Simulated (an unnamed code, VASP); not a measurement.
# Cross-check of K2Ge4O9 (glassy 80GeO2-20K2O (mol %)) between VASP and the unnamed code

One calculation is typed for both programs; each brings its own data sets. How far apart do they land? Of the first pair: The structure shown is the start of the unnamed-code relaxation below; VASP solves that cell, so the two are compared at the walk's first step.

Program: the unnamed code. Level of theory: plane waves, with VASP 6.6.1 beside it; PBE. Results are calculated unless marked as measured.

## (1) The starting structure

The cell holds 105 atoms: 28 Ge, 14 K and 63 O. Its edges and angles: a = 11.978 Å, b = 11.978 Å, c = 11.978 Å, α = 90.0°, β = 90.0°, γ = 90.0°. As first built, before any earlier steps moved the atoms or strained the cell (in the runner's words): 105 atoms (28 Ge, 14 K, 63 O) placed at random at 3.46 g/cm^3, melted at 4000 K for 10 ps at fixed volume with the Morse and Coulomb pair potential with partial charges (Pedone, Malavasi, Menziani, Cormack and Segre, J. Phys. Chem. B 110, 11780 (2006)). Quenched from 4000 K to 300 K at 10 K/ps and fixed volume, held 10 ps at zero pressure.

## (2) the unnamed code: relaxation, PBE

The unnamed code runs on its default PAW (the set named soft_2) files.

The two programs are compared at the cell with which this relaxation starts, whose forces are those of its first step.

Contents of input.yaml:

```yaml
crystal:
  lattice:
    - [11.97768, 0.0, 0.0]
    - [0.0, 11.97768, 0.0]
    - [0.0, 0.0, 11.97768]
  atoms:
    - { symbol: Ge, position: [0.89175, 0.74636, 0.71456] }
    - { symbol: Ge, position: [0.91942, 0.06779, 0.02493] }
    - { symbol: Ge, position: [0.52377, 0.18335, 0.26646] }
    - { symbol: Ge, position: [0.19072, 0.07385, 0.9662] }
    - { symbol: Ge, position: [0.20858, 0.67034, 0.47494] }
    - { symbol: Ge, position: [0.96776, 0.54718, 0.53168] }
    - { symbol: Ge, position: [0.77086, 0.47104, 0.34062] }
    - { symbol: Ge, position: [0.18898, 0.92872, 0.58382] }
    - { symbol: Ge, position: [0.24169, 0.81011, 0.23117] }
    - { symbol: Ge, position: [0.201, 0.07726, 0.25486] }
    - { symbol: Ge, position: [0.17683, 0.34496, 0.31198] }
    - { symbol: Ge, position: [0.07592, 0.30527, 0.57976] }
    - { symbol: Ge, position: [0.26696, 0.29061, 0.79638] }
    - { symbol: Ge, position: [0.00309, 0.80172, 0.07878] }
    - { symbol: Ge, position: [0.41554, 0.72358, 0.8408] }
    - { symbol: Ge, position: [0.98441, 0.06839, 0.45048] }
    - { symbol: Ge, position: [0.6869, 0.14382, 0.87866] }
    - { symbol: Ge, position: [0.42591, 0.01688, 0.47306] }
    - { symbol: Ge, position: [0.46957, 0.02463, 0.04122] }
    - { symbol: Ge, position: [0.44192, 0.58616, 0.59281] }
    - { symbol: Ge, position: [0.80954, 0.19472, 0.26428] }
    - { symbol: Ge, position: [0.49508, 0.75152, 0.11415] }
    - { symbol: Ge, position: [0.63036, 0.11038, 0.60462] }
    - { symbol: Ge, position: [0.78746, 0.89842, 0.50081] }
    - { symbol: Ge, position: [0.62943, 0.39103, 0.57021] }
    - { symbol: Ge, position: [0.54906, 0.77652, 0.40078] }
    - { symbol: Ge, position: [0.76887, 0.64025, 0.1186] }
    - { symbol: Ge, position: [0.14067, 0.82406, 0.83728] }
    - { symbol: K, position: [0.95118, 0.34433, 0.04602] }
    - { symbol: K, position: [0.37258, 0.27881, 0.50728] }
[... 69 atom lines left out ...]
    - { symbol: O, position: [0.66829, 0.12131, 0.74058] }
    - { symbol: O, position: [0.98832, 0.41208, 0.5768] }
    - { symbol: O, position: [0.50801, 0.3196, 0.24715] }
    - { symbol: O, position: [0.93161, 0.92535, 0.06679] }
    - { symbol: O, position: [0.29268, 0.01627, 0.52398] }
    - { symbol: O, position: [0.46722, 0.11885, 0.15329] }
kpoints:
  mp_grid: { grid: [1, 1, 1] }
hamiltonian:
  xc: pbe
scf:
  occupations: { method: fixed }
output:
  forces: true
relax:
  f_tol: 0.05
  max_steps: 150
  cell: {}
```

On the command line:

```sh
$ dft run input.yaml --threads 4 --pin off --max-ram 8192MiB --backend cpu --events-out ev --progress --plain --runs-dir out
```

Numbers of over 12 decimals in the logs are rounded to 6 here.

Output:

```text
Engine: dft, x86_64-unknown-linux-gnu
Pseudopotentials: kind: paw
Pseudopotential: Ge, paw, valence charge 14, recommended cutoff 420 eV (normal), Ge.paw
Pseudopotential: K, paw, valence charge 9, recommended cutoff 420 eV (normal), K.paw
Pseudopotential: O, paw, valence charge 6, recommended cutoff 420 eV (normal), O.paw
Functional definition: PBE
  parameter kappa = 0.804
  parameter beta = 0.066725
  exchange = pbe_x(kappa = kappa, mu = beta*pi^2/3)
  correlation = pbe_c(beta = beta)
Crystal: 105 atoms, lattice volume = 1718.376 Å³
Basis set: ecut = 420 eV, 33401 PW (Γ), exchange–correlation on 162×162×162 points (8 copies of the dense FFT grid, shifted against one another)
Bands: 553, of which v1, the nominal top of the filled ones, is band 448 counted from 1 (447 counted from 0)
Symmetry: 1 space group operations
Space group: P1 (ITA 1), of the structure as read, at distance tolerance 1.2e-4 Å
k-points: 1
Non-local potential: Ge, projectors of the file, l = 0: 2, l = 1: 2, l = 2: 3, l = 3: 1
Non-local potential: K, projectors of the file, l = 0: 3, l = 1: 2, l = 2: 2
Non-local potential: O, projectors of the file, l = 0: 2, l = 1: 2, l = 2: 1
PAW form: soft (Blöchl's): semilocal exchange-correlation on the pseudo side does not see the compensation charge
PAW one-centre angular grid: Ge, 590 points (default); XC on 64 Gauss nodes
PAW one-centre angular grid: K, 110 points (default); XC on 64 Gauss nodes
PAW one-centre angular grid: O, 110 points (default); XC on 64 Gauss nodes
Initial density: superposition of atomic densities (neutral atoms: chi_scale 0, normalization atom), corrected by the library's trained network
Initial wavefunctions: pseudopotential atomic-orbital guess
Functional: x = pbe(κ = 0.804, μ = 0.219515), c = pbe(β = 0.066725)
SCF iter   1: F=—  HF=-177538.037834 eV  |F-HF|=—  |Δ(HF+E_count)|=         —  Δρ=3.24e-3  dr2=3.06e-1  ethr=1.77e-3  ⟨swp⟩=5.0  Hψ=1862  notcnv=0  defer=103
preconditioner: auto → Resta (q_TF=auto, 2.448 Å⁻¹)  ε∞=2.7  [insulator: Δε(μ)=1.130 eV  Ē_g=20.472 eV  n_scr=436 (ndim 8)  ℏωp=26.8 eV  f_vac=0.220  ε∞_Penn≈2.7]
SCF iter   2: F=—  HF=-177537.979691 eV  |F-HF|=—  |Δ(HF+E_count)|=   5.81e-2  Δρ=1.92e-3  dr2=6.37e-2  ethr=3.41e-5  ⟨swp⟩=2.0  Hψ=835  notcnv=0  defer=103
SCF iter   3: F=—  HF=-177537.970066 eV  |F-HF|=—  |Δ(HF+E_count)|=   9.63e-3  Δρ=7.98e-4  dr2=2.01e-2  ethr=7.11e-6  ⟨swp⟩=3.0  Hψ=696  notcnv=0  defer=103
SCF iter   4: F=—  HF=-177537.966560 eV  |F-HF|=—  |Δ(HF+E_count)|=   3.51e-3  Δρ=3.56e-4  dr2=2.41e-3  ethr=2.25e-6  ⟨swp⟩=3.0  Hψ=760  notcnv=0  defer=103
SCF iter   5: F=—  HF=-177537.966446 eV  |F-HF|=—  |Δ(HF+E_count)|=   1.14e-4  Δρ=2.11e-4  dr2=7.77e-4  ethr=2.69e-7  ⟨swp⟩=3.0  Hψ=834  notcnv=0  defer=103
SCF iter   6: F=—  HF=-177537.966405 eV  |F-HF|=—  |Δ(HF+E_count)|=   4.06e-5  Δρ=7.16e-5  dr2=8.59e-5  ethr=8.67e-8  ⟨swp⟩=3.0  Hψ=693  notcnv=0  defer=99
SCF iter   7: F=—  HF=-177537.970573 eV  |F-HF|=—  |Δ(HF+E_count)|=   4.17e-3  Δρ=2.99e-5  dr2=1.37e-5  ethr=9.58e-9  ⟨swp⟩=2.0  Hψ=892  notcnv=0  defer=97
SCF iter   8: F=—  HF=-177537.970580 eV  |F-HF|=—  |Δ(HF+E_count)|=   7.55e-6  Δρ=1.03e-5  dr2=1.77e-6  ethr=1.53e-9  ⟨swp⟩=2.0  Hψ=760  notcnv=0  defer=97
SCF iter   9: F=—  HF=-177537.970582 eV  |F-HF|=—  |Δ(HF+E_count)|=   1.32e-6  Δρ=3.91e-6  dr2=2.75e-7  ethr=1.97e-10  ⟨swp⟩=2.0  Hψ=890  notcnv=0  defer=97
SCF iter  10: F=-177537.970582 eV  HF=-177537.970582 eV  |F-HF|=3.49e-8  |Δ(HF+E_count)|=   2.31e-7  Δρ=1.75e-6  dr2=5.34e-8  ethr=1.12e-11  ⟨swp⟩=4.0  Hψ=1631  notcnv=0
SCF 1 converged in 10 iterations: F = -177537.970582 eV  dr2 = 5.34e-8
  greatest PAW one-centre occupation: 0.999 electrons in one spin orbital (limit 2), on the Ge atom at site 21 (counted from 0), in its partial waves of l = 2
relax step   1: F+E_penalty+E_count = -177537.97058200 eV  Δ(F+E_penalty+E_count) = +0.000e0 eV  max|allowed force component| = 3.831e0 eV/Å  Δτ_max = 0.0000 Å  P = +6.399 GPa  Ω = 1718.376 Å³  (10 SCF iters, dr2 threshold 1.00e-7 eV, accepted)
Crystal: 105 atoms, lattice volume = 1732.526 Å³
Basis set: ecut = 420 eV, 33809 PW (Γ), exchange–correlation on 162×162×162 points (8 copies of the dense FFT grid, shifted against one another)
Initial density: handed on by an earlier stage of this run
Initial wavefunctions: those handed on with the density
iter 1 solved again at ethr=2.45e-4 eV; its pass at ethr=3.10e-3 eV (dr2=2.19e0 eV) is discarded
SCF iter   1: F=—  HF=-177545.033366 eV  |F-HF|=—  |Δ(HF+E_count)|=         —  Δρ=1.42e-2  dr2=2.20e0  ethr=2.45e-4  ⟨swp⟩=1.0  Hψ=1818  notcnv=0  defer=103
preconditioner: auto → Resta (q_TF=auto, 2.444 Å⁻¹)  ε∞=2.7  [insulator: Δε(μ)=1.078 eV  Ē_g=20.389 eV  n_scr=436 (ndim 8)  ℏωp=26.7 eV  f_vac=0.221  ε∞_Penn≈2.7]
[...]
- [11.941619, 0.192967, -0.132857]
    - [0.192967, 12.009976, -0.011953]
    - [-0.132857, -0.011953, 11.864554]
  atoms:
    - { symbol: Ge, position: [0.900803, 0.748065, 0.710139] }
    - { symbol: Ge, position: [0.900709, 0.064255, 0.036856] }
    - { symbol: Ge, position: [0.537087, 0.175233, 0.270492] }
    - { symbol: Ge, position: [0.168853, 0.065977, 0.971619] }
    - { symbol: Ge, position: [0.227974, 0.681896, 0.475634] }
    - { symbol: Ge, position: [0.977614, 0.546941, 0.517942] }
    - { symbol: Ge, position: [0.789089, 0.470691, 0.339393] }
    - { symbol: Ge, position: [0.198819, 0.928296, 0.591152] }
    - { symbol: Ge, position: [0.250355, 0.814727, 0.220347] }
    - { symbol: Ge, position: [0.186865, 0.081610, 0.249038] }
    - { symbol: Ge, position: [0.172075, 0.338373, 0.326612] }
    - { symbol: Ge, position: [0.070043, 0.299216, 0.568847] }
    - { symbol: Ge, position: [0.207488, 0.297711, 0.816508] }
    - { symbol: Ge, position: [0.00348259, 0.797861, 0.060979] }
    - { symbol: Ge, position: [0.406827, 0.741897, 0.837071] }
    - { symbol: Ge, position: [0.993091, 0.058228, 0.434064] }
    - { symbol: Ge, position: [0.662012, 0.146469, 0.905143] }
    - { symbol: Ge, position: [0.438074, 0.011988, 0.484564] }
    - { symbol: Ge, position: [0.455920, 0.019423, 0.042105] }
    - { symbol: Ge, position: [0.461421, 0.602144, 0.592754] }
    - { symbol: Ge, position: [0.813939, 0.197789, 0.277048] }
    - { symbol: Ge, position: [0.506862, 0.752899, 0.103245] }
    - { symbol: Ge, position: [0.645223, 0.121508, 0.620823] }
    - { symbol: Ge, position: [0.785840, 0.916161, 0.499196] }
    - { symbol: Ge, position: [0.657655, 0.404229, 0.581753] }
    - { symbol: Ge, position: [0.555746, 0.780107, 0.398427] }
    - { symbol: Ge, position: [0.781672, 0.624704, 0.105157] }
    - { symbol: Ge, position: [0.137862, 0.827064, 0.835849] }
    - { symbol: K, position: [0.998181, 0.328819, 0.063602] }
    - { symbol: K, position: [0.381423, 0.289506, 0.530115] }
    - { symbol: K, position: [0.497442, 0.394824, 0.808356] }
    - { symbol: K, position: [0.453718, 0.508871, 0.323792] }
    - { symbol: K, position: [0.742772, 0.900700, 0.202247] }
    - { symbol: K, position: [0.666366, 0.595268, 0.849296] }
    - { symbol: K, position: [0.973921, 0.064547, 0.737246] }
    - { symbol: K, position: [0.674986, 0.879805, 0.853765] }
    - { symbol: K, position: [0.068296, 0.576979, 0.247281] }
    - { symbol: K, position: [0.646419, 0.395015, 0.101422] }
    - { symbol: K, position: [0.327091, 0.296917, 0.106301] }
    - { symbol: K, position: [0.377018, 0.061414, 0.770396] }
    - { symbol: K, position: [0.232592, 0.584948, 0.0025394] }
    - { symbol: K, position: [0.917632, 0.465907, 0.807372] }
    - { symbol: O, position: [0.193887, 0.150924, 0.855603] }
    - { symbol: O, position: [0.682335, 0.126609, 0.266864] }
    - { symbol: O, position: [0.927549, 0.617842, 0.636454] }
    - { symbol: O, position: [0.812601, 0.843619, 0.625597] }
    - { symbol: O, position: [0.749561, 0.054939, 0.541774] }
    - { symbol: O, position: [0.725727, 0.439765, 0.701971] }
    - { symbol: O, position: [0.523500, 0.039117, 0.607513] }
    - { symbol: O, position: [0.260856, 0.433639, 0.269050] }
    - { symbol: O, position: [0.651181, 0.285086, 0.927641] }
    - { symbol: O, position: [0.250312, 0.788041, 0.573062] }
    - { symbol: O, position: [0.731279, 0.564786, 0.236737] }
    - { symbol: O, position: [0.824414, 0.720884, 0.824804] }
    - { symbol: O, position: [0.350332, 0.755365, 0.128358] }
    - { symbol: O, position: [0.245818, 0.197595, 0.315405] }
    - { symbol: O, position: [0.513262, 0.461749, 0.583926] }
    - { symbol: O, position: [0.765763, 0.052920, 0.970047] }
    - { symbol: O, position: [0.890242, 0.945711, 0.403959] }
    - { symbol: O, position: [0.879086, 0.161118, 0.148163] }
    - { symbol: O, position: [0.072689, 0.946508, 0.515820] }
    - { symbol: O, position: [0.468802, 0.859566, 0.799804] }
    - { symbol: O, position: [0.807550, 0.517439, 0.012455] }
    - { symbol: O, position: [0.102433, 0.607522, 0.470356] }
    - { symbol: O, position: [0.320651, 0.00505729, 0.988421] }
    - { symbol: O, position: [0.614249, 0.259086, 0.574540] }
[...]
- { symbol: O, position: [0.554456, 0.681496, 0.511023] }
    - { symbol: O, position: [0.042375, 0.155909, 0.549301] }
    - { symbol: O, position: [0.695124, 0.105930, 0.761280] }
    - { symbol: O, position: [0.960061, 0.404851, 0.551282] }
    - { symbol: O, position: [0.515768, 0.315098, 0.254890] }
    - { symbol: O, position: [0.921075, 0.923263, 0.081745] }
    - { symbol: O, position: [0.301132, 0.025673, 0.540446] }
    - { symbol: O, position: [0.458324, 0.113482, 0.156818] }
```

Run time: 3.9 min. Hardware: 4 threads of Intel Xeon 6975P-C (Granite Rapids), shared host; peak memory 2.6 GiB.

In the SCF lines HF is the Harris–Foulkes energy and dr2 the Hartree energy of the density residual, in eV; the loop may stop once dr2 is under the threshold and the program's other checks hold. Hψ counts applications of the Hamiltonian.

## (3) VASP: single point, PBE, start cell, pair 1

The same cell, functional and mesh now go to VASP, with its own data sets.

Lines of VASP's logs that name or quote its potential files are left out.

Contents of INCAR:

```
SYSTEM = K2Ge4O9
PREC = Accurate
ENCUT = 520
EDIFF = 1E-06
NELM = 120
ISMEAR = 0
SIGMA = 0.01
LREAL = Auto
ALGO = Normal
GGA = PE
NBANDS = 528
LORBIT = 11
LWAVE = .FALSE.
LCHARG = .FALSE.
ISIF = 2
LASPH = .TRUE.
GGA_COMPAT = .FALSE.
EFERMI = MIDGAP
NCORE = 2
```

Contents of POSCAR:

```
K2Ge4O9
1.0
   11.9776800000      0.0000000000      0.0000000000
    0.0000000000     11.9776800000      0.0000000000
    0.0000000000      0.0000000000     11.9776800000
Ge K O
28 14 63
Direct
    0.8917503223      0.7463632356      0.7145624194
    0.9194184517      0.0677927612      0.0249297026
    0.5237658712      0.1833493631      0.2664622865
    0.1907214085      0.0738540352      0.9661971267
    0.2085796248      0.6703384963      0.4749417249
    0.9677583639      0.5471760808      0.5316805926
    0.7708587974      0.4710428063      0.3406168807
    0.1889764963      0.9287190842      0.5838192371
    0.2416912123      0.8101067986      0.2311716459
    0.2009988579      0.0772603710      0.2548573680
    0.1768289018      0.3449582891      0.3119802833
    0.0759162041      0.3052677981      0.5797616901
    0.2669632183      0.2906071961      0.7963812692
    0.0030890790      0.8017161921      0.0787798639
    0.4155395703      0.7235791906      0.8407972162
    0.9844059952      0.0683938793      0.4504795586
    0.6869026389      0.1438175006      0.8786593063
    0.4259088571      0.0168813994      0.4730632309
    0.4695734065      0.0246291435      0.0412183328
    0.4419219749      0.5861569185      0.5928109617
    0.8095390760      0.1947205135      0.2642832335
    0.4950791806      0.7515228325      0.1141539931
    0.6303557951      0.1103803074      0.6046162529
    0.7874563355      0.8984210632      0.5008065001
    0.6294290714      0.3910273108      0.5702105917
    0.5490629237      0.7765193259      0.4007787819
    0.7688717682      0.6402491968      0.1186039367
    0.1406699795      0.8240577474      0.8372823452
    0.9511775235      0.3443321244      0.0460189285
    0.3725763253      0.2788102537      0.5072768683
[... 69 atom lines left out ...]
    0.6682930250      0.1213089680      0.7405774741
    0.9883216115      0.4120831413      0.5767978440
    0.5080115682      0.3196027945      0.2471513682
    0.9316077905      0.9253461438      0.0667908977
    0.2926777139      0.0162719325      0.5239829416
    0.4672190274      0.1188460537      0.1532934592
```

Contents of KPOINTS:

```
Automatic mesh
0
Gamma
1 1 1
0 0 0
```

PAW data sets: Ge_d, K_sv and O (PBE family, release 64).

On the command line:

```sh
$ mpirun -np 8 vasp_gam
```

Output:

```text
[banner, memory and clock lines left out]
running    8 mpi-ranks, on    1 nodes
[...]
LDA part: xc-table for (Slater+PW92), standard interpolation
 POSCAR, INCAR and KPOINTS ok, starting setup
[...]
entering main loop
       N       E                     dE             d eps       ncg     rms          rms(c)
DAV:   1     0.293057416568E+05    0.29306E+05   -0.29360E+05  1328   0.410E+03
DAV:   2     0.663374795787E+04   -0.22672E+05   -0.21562E+05  1056   0.118E+03
DAV:   3     0.322411055085E+03   -0.63113E+04   -0.59231E+04  1128   0.402E+02
DAV:   4    -0.665789269117E+03   -0.98820E+03   -0.97151E+03  1240   0.174E+02
[...]
DAV:  20    -0.612093414976E+03   -0.79628E-06   -0.17058E-05  1272   0.132E-02    0.550E-03
DAV:  21    -0.612093415803E+03   -0.82664E-06   -0.11689E-05  1320   0.105E-02    0.241E-03
DAV:  22    -0.612093416012E+03   -0.20946E-06   -0.13852E-06   744   0.616E-03
   1 F= -.61209342E+03 E0= -.61209342E+03  d E =0.000000E+00
```

Hardware: 8 MPI ranks of AMD EPYC 9R45 (Zen 5), shared host.

(Continued in part 2 of 2.)

[Lines on the potential files, build, host, timing and source positions are cut from VASP's logs without a mark.]

[Logs are printed without paths, hosts, clocks, repeated set-up lines and the standing remarks that a program may print on its own settings, such as how far it seeks lower states.]

[Hosts, paths, dates, database ids (printed as entryN), source tags and the programs' standing remarks are cut or masked in the printed files.]

[VASP runs that did not converge can be left out without a line of their own.]
